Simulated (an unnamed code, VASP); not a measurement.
# Ge (Germanium): VASP beside the unnamed code, part 3 of 4

Aim: how closely do two programs agree when they are given the same cell, functional and k mesh? The cell is taken from a series of runs on this material, whose earlier steps may have relaxed, scaled, displaced or heated it; both programs get it as it stands.

VASP 6.6.1 and the unnamed code.

So far. Step 2 (VASP: single point, r2SCAN, spin-orbit coupling, pair 1): The run ends at a pressure of 2.38 GPa, with forces up to 0.0054 eV/Å.

## Step 5: unnamed code: single point, r2SCAN, spin-orbit coupling, pair 2

Level of this step: the unnamed code beside VASP: Kohn-Sham DFT, plane waves, r2SCAN, spin-orbit coupling (unnamed code).

A single point takes one fixed geometry, so differences don't come from the geometry; what else differs is listed under the comparison. The cell compared in this pair holds 44.48 Å³, against 44.10 Å³ for the pair before.

The cell is taken from a series of runs on this material, whose earlier steps may have relaxed, scaled, displaced or heated it; both programs get it as it stands.

input.yaml reads:

```yaml
crystal:
  lattice:
    - [0.038211077, 2.8313318042, 2.8313318042]
    - [2.8313318042, 0.038211077, 2.8313318042]
    - [2.8313318042, 2.8313318042, 0.038211077]
  atoms:
    - { symbol: Ge, position: [0.5008442186, 0.5008442186, 0.5008442186] }
    - { symbol: Ge, position: [0.7491557814, 0.7491557814, 0.7491557814] }
kpoints:
  mp_grid: { grid: [8, 8, 8] }
hamiltonian:
  xc: r2scan
  pseudopotentials: { kind: paw_fr, paw: { folder: soft_1 } }
scf:
  occupations: { method: gaussian, width: 0.01 }
  n_extra_bands: 16
output:
  eigenvalues: true
  eigenstates:
    kpoints:
      - [0.0, 0.0, 0.0]
      - [4.8652e-05, 0.003604964, 0.003604964]
      - [0.003604964, 4.8652e-05, 0.003604964]
      - [0.003604964, 0.003604964, 4.8652e-05]
      - [0.002583496, 0.002583496, 0.005098188]
      - [-0.002514692, 0.002514692, 0.0]
      - [0.002583496, 0.005098188, 0.002583496]
      - [-0.002514692, 0.0, 0.002514692]
      - [0.005098188, 0.002583496, 0.002583496]
      - [0.0, -0.002514692, 0.002514692]
      - [0.004190743, 0.004190743, 0.004190743]
      - [2.8089e-05, 2.8089e-05, 0.004134564]
      - [2.8089e-05, 0.004134564, 2.8089e-05]
      - [0.004134564, 2.8089e-05, 2.8089e-05]
      - [-4.8652e-05, -0.003604964, -0.003604964]
      - [-0.003604964, -4.8652e-05, -0.003604964]
      - [-0.003604964, -0.003604964, -4.8652e-05]
      - [-0.002583496, -0.002583496, -0.005098188]
      - [0.002514692, -0.002514692, 0.0]
      - [-0.002583496, -0.005098188, -0.002583496]
      - [0.002514692, 0.0, -0.002514692]
      - [-0.005098188, -0.002583496, -0.002583496]
      - [0.0, 0.002514692, -0.002514692]
      - [-0.004190743, -0.004190743, -0.004190743]
      - [-2.8089e-05, -2.8089e-05, -0.004134564]
      - [-2.8089e-05, -0.004134564, -2.8089e-05]
      - [-0.004134564, -2.8089e-05, -2.8089e-05]
      - [0.000182444, 0.013518614, 0.013518614]
      - [0.013518614, 0.000182444, 0.013518614]
      - [0.013518614, 0.013518614, 0.000182444]
      - [0.009688111, 0.009688111, 0.019118207]
      - [-0.009430096, 0.009430096, 0.0]
      - [0.009688111, 0.019118207, 0.009688111]
      - [-0.009430096, 0.0, 0.009430096]
      - [0.019118207, 0.009688111, 0.009688111]
      - [0.0, -0.009430096, 0.009430096]
      - [0.015715285, 0.015715285, 0.015715285]
      - [0.000105334, 0.000105334, 0.015504616]
      - [0.000105334, 0.015504616, 0.000105334]
      - [0.015504616, 0.000105334, 0.000105334]
      - [-0.000182444, -0.013518614, -0.013518614]
      - [-0.013518614, -0.000182444, -0.013518614]
      - [-0.013518614, -0.013518614, -0.000182444]
      - [-0.009688111, -0.009688111, -0.019118207]
      - [0.009430096, -0.009430096, 0.0]
      - [-0.009688111, -0.019118207, -0.009688111]
      - [0.009430096, 0.0, -0.009430096]
      - [-0.019118207, -0.009688111, -0.009688111]
      - [0.0, 0.009430096, -0.009430096]
      - [-0.015715285, -0.015715285, -0.015715285]
      - [-0.000105334, -0.000105334, -0.015504616]
      - [-0.000105334, -0.015504616, -0.000105334]
      - [-0.015504616, -0.000105334, -0.000105334]
      - [0.0, 0.5, 0.0]
      - [4.8652e-05, 0.503604964, 0.003604964]
      - [0.003604964, 0.500048652, 0.003604964]
      - [0.003604964, 0.503604964, 4.8652e-05]
      - [0.002583496, 0.502583496, 0.005098188]
      - [-0.002514692, 0.502514692, 0.0]
      - [0.002583496, 0.505098188, 0.002583496]
      - [-0.002514692, 0.5, 0.002514692]
      - [0.005098188, 0.502583496, 0.002583496]
      - [0.0, 0.497485308, 0.002514692]
      - [0.004190743, 0.504190743, 0.004190743]
      - [2.8089e-05, 0.500028089, 0.004134564]
      - [2.8089e-05, 0.504134564, 2.8089e-05]
      - [0.004134564, 0.500028089, 2.8089e-05]
      - [-4.8652e-05, 0.496395036, -0.003604964]
      - [-0.003604964, 0.499951348, -0.003604964]
      - [-0.003604964, 0.496395036, -4.8652e-05]
      - [-0.002583496, 0.497416504, -0.005098188]
      - [0.002514692, 0.497485308, 0.0]
      - [-0.002583496, 0.494901812, -0.002583496]
      - [0.002514692, 0.5, -0.002514692]
      - [-0.005098188, 0.497416504, -0.002583496]
      - [0.0, 0.502514692, -0.002514692]
      - [-0.004190743, 0.495809257, -0.004190743]
      - [-2.8089e-05, 0.499971911, -0.004134564]
      - [-2.8089e-05, 0.495865436, -2.8089e-05]
      - [-0.004134564, 0.499971911, -2.8089e-05]
      - [0.000182444, 0.513518614, 0.013518614]
      - [0.013518614, 0.500182444, 0.013518614]
      - [0.013518614, 0.513518614, 0.000182444]
      - [0.009688111, 0.509688111, 0.019118207]
      - [-0.009430096, 0.509430096, 0.0]
      - [0.009688111, 0.519118207, 0.009688111]
      - [-0.009430096, 0.5, 0.009430096]
      - [0.019118207, 0.509688111, 0.009688111]
      - [0.0, 0.490569904, 0.009430096]
      - [0.015715285, 0.515715285, 0.015715285]
      - [0.000105334, 0.500105334, 0.015504616]
      - [0.000105334, 0.515504616, 0.000105334]
      - [0.015504616, 0.500105334, 0.000105334]
      - [-0.000182444, 0.486481386, -0.013518614]
      - [-0.013518614, 0.499817556, -0.013518614]
      - [-0.013518614, 0.486481386, -0.000182444]
      - [-0.009688111, 0.490311889, -0.019118207]
      - [0.009430096, 0.490569904, 0.0]
      - [-0.009688111, 0.480881793, -0.009688111]
      - [0.009430096, 0.5, -0.009430096]
      - [-0.019118207, 0.490311889, -0.009688111]
      - [0.0, 0.509430096, -0.009430096]
      - [-0.015715285, 0.484284715, -0.015715285]
      - [-0.000105334, 0.499894666, -0.015504616]
      - [-0.000105334, 0.484495384, -0.000105334]
      - [-0.015504616, 0.499894666, -0.000105334]
      - [0.5, 0.5, 0.5]
      - [0.500048652, 0.503604964, 0.503604964]
      - [0.503604964, 0.500048652, 0.503604964]
      - [0.503604964, 0.503604964, 0.500048652]
      - [0.502583496, 0.502583496, 0.505098188]
      - [0.497485308, 0.502514692, 0.5]
      - [0.502583496, 0.505098188, 0.502583496]
      - [0.497485308, 0.5, 0.502514692]
      - [0.505098188, 0.502583496, 0.502583496]
      - [0.5, 0.497485308, 0.502514692]
      - [0.504190743, 0.504190743, 0.504190743]
      - [0.500028089, 0.500028089, 0.504134564]
      - [0.500028089, 0.504134564, 0.500028089]
      - [0.504134564, 0.500028089, 0.500028089]
      - [0.499951348, 0.496395036, 0.496395036]
      - [0.496395036, 0.499951348, 0.496395036]
      - [0.496395036, 0.496395036, 0.499951348]
      - [0.497416504, 0.497416504, 0.494901812]
      - [0.502514692, 0.497485308, 0.5]
      - [0.497416504, 0.494901812, 0.497416504]
      - [0.502514692, 0.5, 0.497485308]
      - [0.494901812, 0.497416504, 0.497416504]
      - [0.5, 0.502514692, 0.497485308]
      - [0.495809257, 0.495809257, 0.495809257]
      - [0.499971911, 0.499971911, 0.495865436]
      - [0.499971911, 0.495865436, 0.499971911]
      - [0.495865436, 0.499971911, 0.499971911]
      - [0.500182444, 0.513518614, 0.513518614]
      - [0.513518614, 0.500182444, 0.513518614]
      - [0.513518614, 0.513518614, 0.500182444]
      - [0.509688111, 0.509688111, 0.519118207]
      - [0.490569904, 0.509430096, 0.5]
      - [0.509688111, 0.519118207, 0.509688111]
      - [0.490569904, 0.5, 0.509430096]
      - [0.519118207, 0.509688111, 0.509688111]
      - [0.5, 0.490569904, 0.509430096]
      - [0.515715285, 0.515715285, 0.515715285]
      - [0.500105334, 0.500105334, 0.515504616]
      - [0.500105334, 0.515504616, 0.500105334]
      - [0.515504616, 0.500105334, 0.500105334]
      - [0.499817556, 0.486481386, 0.486481386]
      - [0.486481386, 0.499817556, 0.486481386]
      - [0.486481386, 0.486481386, 0.499817556]
      - [0.490311889, 0.490311889, 0.480881793]
      - [0.509430096, 0.490569904, 0.5]
      - [0.490311889, 0.480881793, 0.490311889]
      - [0.509430096, 0.5, 0.490569904]
      - [0.480881793, 0.490311889, 0.490311889]
      - [0.5, 0.509430096, 0.490569904]
      - [0.484284715, 0.484284715, 0.484284715]
      - [0.499894666, 0.499894666, 0.484495384]
      - [0.499894666, 0.484495384, 0.499894666]
      - [0.484495384, 0.499894666, 0.499894666]
      - [-0.000581149, 0.406436014, 0.406436014]
      - [-0.000532497, 0.410040978, 0.410040978]
      - [0.003023815, 0.406484666, 0.410040978]
      - [0.003023815, 0.410040978, 0.406484666]
      - [0.002002347, 0.40901951, 0.411534202]
      - [-0.003095841, 0.408950706, 0.406436014]
      - [0.002002347, 0.411534202, 0.40901951]
      - [-0.003095841, 0.406436014, 0.408950706]
      - [0.004517039, 0.40901951, 0.40901951]
      - [-0.000581149, 0.403921322, 0.408950706]
      - [0.003609594, 0.410626756, 0.410626756]
      - [-0.00055306, 0.406464103, 0.410570578]
      - [-0.00055306, 0.410570578, 0.406464103]
      - [0.003553415, 0.406464103, 0.406464103]
      - [-0.000629801, 0.40283105, 0.40283105]
      - [-0.004186113, 0.406387362, 0.40283105]
      - [-0.004186113, 0.40283105, 0.406387362]
      - [-0.003164645, 0.403852518, 0.401337825]
      - [0.001933543, 0.403921322, 0.406436014]
      - [-0.003164645, 0.401337825, 0.403852518]
      - [0.001933543, 0.406436014, 0.403921322]
      - [-0.005679337, 0.403852518, 0.403852518]
      - [-0.000581149, 0.408950706, 0.403921322]
      - [-0.004771892, 0.402245271, 0.402245271]
      - [-0.000609238, 0.406407925, 0.40230145]
      - [-0.000609238, 0.40230145, 0.406407925]
      - [-0.004715713, 0.406407925, 0.406407925]
      - [-0.000398705, 0.419954627, 0.419954627]
      - [0.012937465, 0.406618458, 0.419954627]
      - [0.012937465, 0.419954627, 0.406618458]
      - [0.009106962, 0.416124125, 0.425554221]
      - [-0.010011245, 0.41586611, 0.406436014]
      - [0.009106962, 0.425554221, 0.416124125]
      - [-0.010011245, 0.406436014, 0.41586611]
      - [0.018537058, 0.416124125, 0.416124125]
      - [-0.000581149, 0.397005918, 0.41586611]
      - [0.015134136, 0.422151299, 0.422151299]
      - [-0.000475815, 0.406541348, 0.42194063]
      - [-0.000475815, 0.42194063, 0.406541348]
      - [0.014923467, 0.406541348, 0.406541348]
      - [-0.000763593, 0.3929174, 0.3929174]
      - [-0.014099763, 0.406253569, 0.3929174]
      - [-0.014099763, 0.3929174, 0.406253569]
      - [-0.01026926, 0.396747903, 0.387317807]
      - [0.008848947, 0.397005918, 0.406436014]
      - [-0.01026926, 0.387317807, 0.396747903]
      - [0.008848947, 0.406436014, 0.397005918]
      - [-0.019699356, 0.396747903, 0.396747903]
      - [-0.000581149, 0.41586611, 0.397005918]
      - [-0.016296434, 0.390720729, 0.390720729]
      - [-0.000686483, 0.40633068, 0.390931398]
      - [-0.000686483, 0.390931398, 0.40633068]
      - [-0.016085765, 0.40633068, 0.40633068]
      - [0.0, 0.0, 0.0]
      - [4.8652e-05, 0.003604964, 0.003604964]
      - [0.003604964, 4.8652e-05, 0.003604964]
      - [0.003604964, 0.003604964, 4.8652e-05]
      - [0.002583496, 0.002583496, 0.005098188]
      - [-0.002514692, 0.002514692, 0.0]
      - [0.002583496, 0.005098188, 0.002583496]
      - [-0.002514692, 0.0, 0.002514692]
      - [0.005098188, 0.002583496, 0.002583496]
      - [0.0, -0.002514692, 0.002514692]
      - [0.004190743, 0.004190743, 0.004190743]
      - [2.8089e-05, 2.8089e-05, 0.004134564]
      - [2.8089e-05, 0.004134564, 2.8089e-05]
      - [0.004134564, 2.8089e-05, 2.8089e-05]
      - [-4.8652e-05, -0.003604964, -0.003604964]
      - [-0.003604964, -4.8652e-05, -0.003604964]
      - [-0.003604964, -0.003604964, -4.8652e-05]
      - [-0.002583496, -0.002583496, -0.005098188]
      - [0.002514692, -0.002514692, 0.0]
      - [-0.002583496, -0.005098188, -0.002583496]
      - [0.002514692, 0.0, -0.002514692]
      - [-0.005098188, -0.002583496, -0.002583496]
      - [0.0, 0.002514692, -0.002514692]
      - [-0.004190743, -0.004190743, -0.004190743]
      - [-2.8089e-05, -2.8089e-05, -0.004134564]
      - [-2.8089e-05, -0.004134564, -2.8089e-05]
      - [-0.004134564, -2.8089e-05, -2.8089e-05]
      - [0.000182444, 0.013518614, 0.013518614]
      - [0.013518614, 0.000182444, 0.013518614]
      - [0.013518614, 0.013518614, 0.000182444]
      - [0.009688111, 0.009688111, 0.019118207]
      - [-0.009430096, 0.009430096, 0.0]
      - [0.009688111, 0.019118207, 0.009688111]
      - [-0.009430096, 0.0, 0.009430096]
      - [0.019118207, 0.009688111, 0.009688111]
      - [0.0, -0.009430096, 0.009430096]
      - [0.015715285, 0.015715285, 0.015715285]
      - [0.000105334, 0.000105334, 0.015504616]
      - [0.000105334, 0.015504616, 0.000105334]
      - [0.015504616, 0.000105334, 0.000105334]
      - [-0.000182444, -0.013518614, -0.013518614]
      - [-0.013518614, -0.000182444, -0.013518614]
      - [-0.013518614, -0.013518614, -0.000182444]
      - [-0.009688111, -0.009688111, -0.019118207]
      - [0.009430096, -0.009430096, 0.0]
      - [-0.009688111, -0.019118207, -0.009688111]
      - [0.009430096, 0.0, -0.009430096]
      - [-0.019118207, -0.009688111, -0.009688111]
      - [0.0, 0.009430096, -0.009430096]
      - [-0.015715285, -0.015715285, -0.015715285]
      - [-0.000105334, -0.000105334, -0.015504616]
      - [-0.000105334, -0.015504616, -0.000105334]
      - [-0.015504616, -0.000105334, -0.000105334]
magnetization:
  noncollinear: true
  spin_orbit: true
checkpoint:
  read: start.run
  write: ck
  compress: false
  write_wavefunctions: false
  write_every: 100000
```

Command:

```console
$ dft run input.yaml --threads 4 --pin off --max-ram 9216MiB --backend cpu --events-out ev --progress --plain --runs-dir out
```

Numbers of over 12 decimals in the logs are rounded to 6 here.

What it wrote:

```text
[...]
Crystal: 2 atoms, lattice volume = 44.476 Å³
Basis set: ecut = 500 eV, 1123 PW (Γ), exchange–correlation on 120×120×120 points (64 copies of the dense FFT grid, shifted against one another)
Bands: 44, of which v1, the nominal top of the filled ones, is band 28 counted from 1 (27 counted from 0)
Symmetry: 12 space group operations + 12 with time reversal
[...]
k-point 0: bands = [... 24 lower, 8.6497, 8.6497, 8.7474, 8.7474, 9.1766, 9.1766, 11.1585, 11.1585, ... 12 higher]
  k-point 1: bands = [... 24 lower, 8.0796, 8.0796, 8.3197, 8.3197, 9.9383, 9.9383, 11.6819, 11.6819, ... 12 higher]
  k-point 2: bands = [... 24 lower, 7.4934, 7.4934, 7.7139, 7.7139, 9.5434, 9.5434, 12.3722, 12.3722, ... 12 higher]
  k-point 64: bands = [... 24 lower, 7.0967, 7.0967, 7.2827, 7.2827, 9.3462, 9.3462, 12.6470, 12.6470, ... 12 higher]
[key lines of the parts left out:]
SCF converged after 3 iterations
Magnetization: |M| = 0.0000 μB,  M = (+0.0000, +0.0000, +0.0000) μB
Free energy (F): -8600.344748 eV
Fermi energy:    8.891174 eV
```

Run time: 36 s. Hardware: 4 threads of Intel Xeon at 2.70GHz, shared host; peak memory 0.96 GiB.

## Step 6: VASP: single point, r2SCAN, spin-orbit coupling, pair 2

The same cell, functional, mesh and smearing now go to VASP, with its own data sets.

INCAR reads:

```
SYSTEM = Ge
PREC = Accurate
ENCUT = 450
EDIFF = 1E-06
NELM = 200
ISMEAR = 0
SIGMA = 0.01
LREAL = .FALSE.
ALGO = Normal
METAGGA = R2SCAN
LASPH = .TRUE.
LNONCOLLINEAR = .TRUE.
MAGMOM = 0 0 0 0 0 0
NBANDS = 40
GGA_COMPAT = .FALSE.
LSORBIT = .TRUE.
LORBIT = 11
LWAVE = .FALSE.
LCHARG = .FALSE.
ISIF = 2
EFERMI = MIDGAP
LMIXTAU = .TRUE.
KPAR = 2
```

POSCAR reads:

```
Ge
1.0
    0.0382110770      2.8313318042      2.8313318042
    2.8313318042      0.0382110770      2.8313318042
    2.8313318042      2.8313318042      0.0382110770
Ge
2
Direct
    0.5008442186      0.5008442186      0.5008442186
    0.7491557814      0.7491557814      0.7491557814
```

KPOINTS reads:

```
Automatic mesh
0
Gamma
8 8 8
0 0 0
```

PAW data sets: Ge_d (PBE family, release 64).

Command:

```console
$ mpirun -np 2 vasp_ncl
```

What it wrote:

```text
[banner, memory and clock lines left out]
running    2 mpi-ranks, on    1 nodes
[...]
[... a notice as in an earlier step ...]

 LDA part: xc-table for (None), standard interpolation
 POSCAR, INCAR and KPOINTS ok, starting setup
[...]
entering main loop
       N       E                     dE             d eps       ncg     rms          rms(c)
DAV:   1     0.239480553287E+03    0.23948E+03   -0.12887E+04  6576   0.371E+03
DAV:   2     0.166810032478E+02   -0.22280E+03   -0.21330E+03  5200   0.837E+02
DAV:   3    -0.277990351970E+02   -0.44480E+02   -0.43989E+02  5864   0.197E+02
DAV:   4    -0.303738232504E+02   -0.25748E+01   -0.25714E+01  5960   0.559E+01
[...]
DAV:  16    -0.277354332608E+02   -0.11243E-04   -0.17917E-06  4504   0.148E-02    0.924E-04
DAV:  17    -0.277354347134E+02   -0.14526E-05   -0.25472E-07  4200   0.594E-03    0.406E-04
DAV:  18    -0.277354349721E+02   -0.25874E-06   -0.15155E-07  3488   0.470E-03
   1 F= -.27735435E+02 E0= -.27735435E+02  d E =-.106301E-78  mag=     0.0000    -0.0000     0.0000
```

From OUTCAR (step 6):

```text
  Total        0.4816194      0.4816194      0.4816194     -0.2663395     -0.2663395     -0.2663395
  in kB       17.3497664     17.3497664     17.3497664     -9.5945631     -9.5945631     -9.5945631
  external PRESSURE =      17.3497664 kB  Pullay stress =       0.0000000 kB

 POSITION                                       TOTAL-FORCE (eV/Angst)
 -----------------------------------------------------------------------------------
      2.85525      2.85525      2.85525         0.002036      0.002036      0.002036
      4.27084      4.27084      4.27084        -0.002036     -0.002036     -0.002036
 -----------------------------------------------------------------------------------
    total drift:                               -0.000000     -0.000000     -0.000000

  FREE ENERGIE OF THE ION-ELECTRON SYSTEM (eV)
  ---------------------------------------------------
  free  energy   TOTEN  =       -27.7354349721 eV

  energy  without entropy=      -27.7354349721  energy(sigma->0) =      -27.73543497

 magnetization (x)
# of ion       s       p       d       tot
------------------------------------------
    1        0.000  -0.000   0.000  -0.000
    2        0.000   0.000   0.000   0.000
--------------------------------------------------
tot          0.000  -0.000   0.000  -0.000

 magnetization (y)
# of ion       s       p       d       tot
------------------------------------------
    1        0.000   0.000   0.000   0.000
    2        0.000   0.000   0.000   0.000
--------------------------------------------------
tot          0.000   0.000   0.000   0.000

 magnetization (z)
# of ion       s       p       d       tot
------------------------------------------
    1        0.000  -0.000   0.000  -0.000
    2       -0.000   0.000   0.000   0.000
--------------------------------------------------
tot         -0.000  -0.000   0.000  -0.000

[... 1 part as in an earlier step ...]

[... 2 further parts left out ...]
[key lines of the parts left out:]
E-fermi :   5.2720
```

The run ends at a pressure of 1.73 GPa, with forces up to 0.0035 eV/Å.

## Step 7: Comparison

Compared:

| quantity | unnamed code | VASP | difference |
| --- | --- | --- | --- |
| gap on the k mesh (eV) | 0.288 | 0.262 | +0.026 |

A gap on the mesh is an upper bound, since the band edges may lie between its points.

[end of part 3 of 4]

[Lines on the potential files, build, host, timing and source positions are cut from VASP's logs without a mark.]

[Logs are printed without paths, hosts, clocks, repeated set-up lines and the standing remarks that a program may print on its own settings, such as how far it seeks lower states.]

[Hosts, paths, dates, database ids (printed as entryN), source tags and the programs' standing remarks are cut or masked in the printed files.]

[VASP runs that did not converge can be left out without a line of their own.]
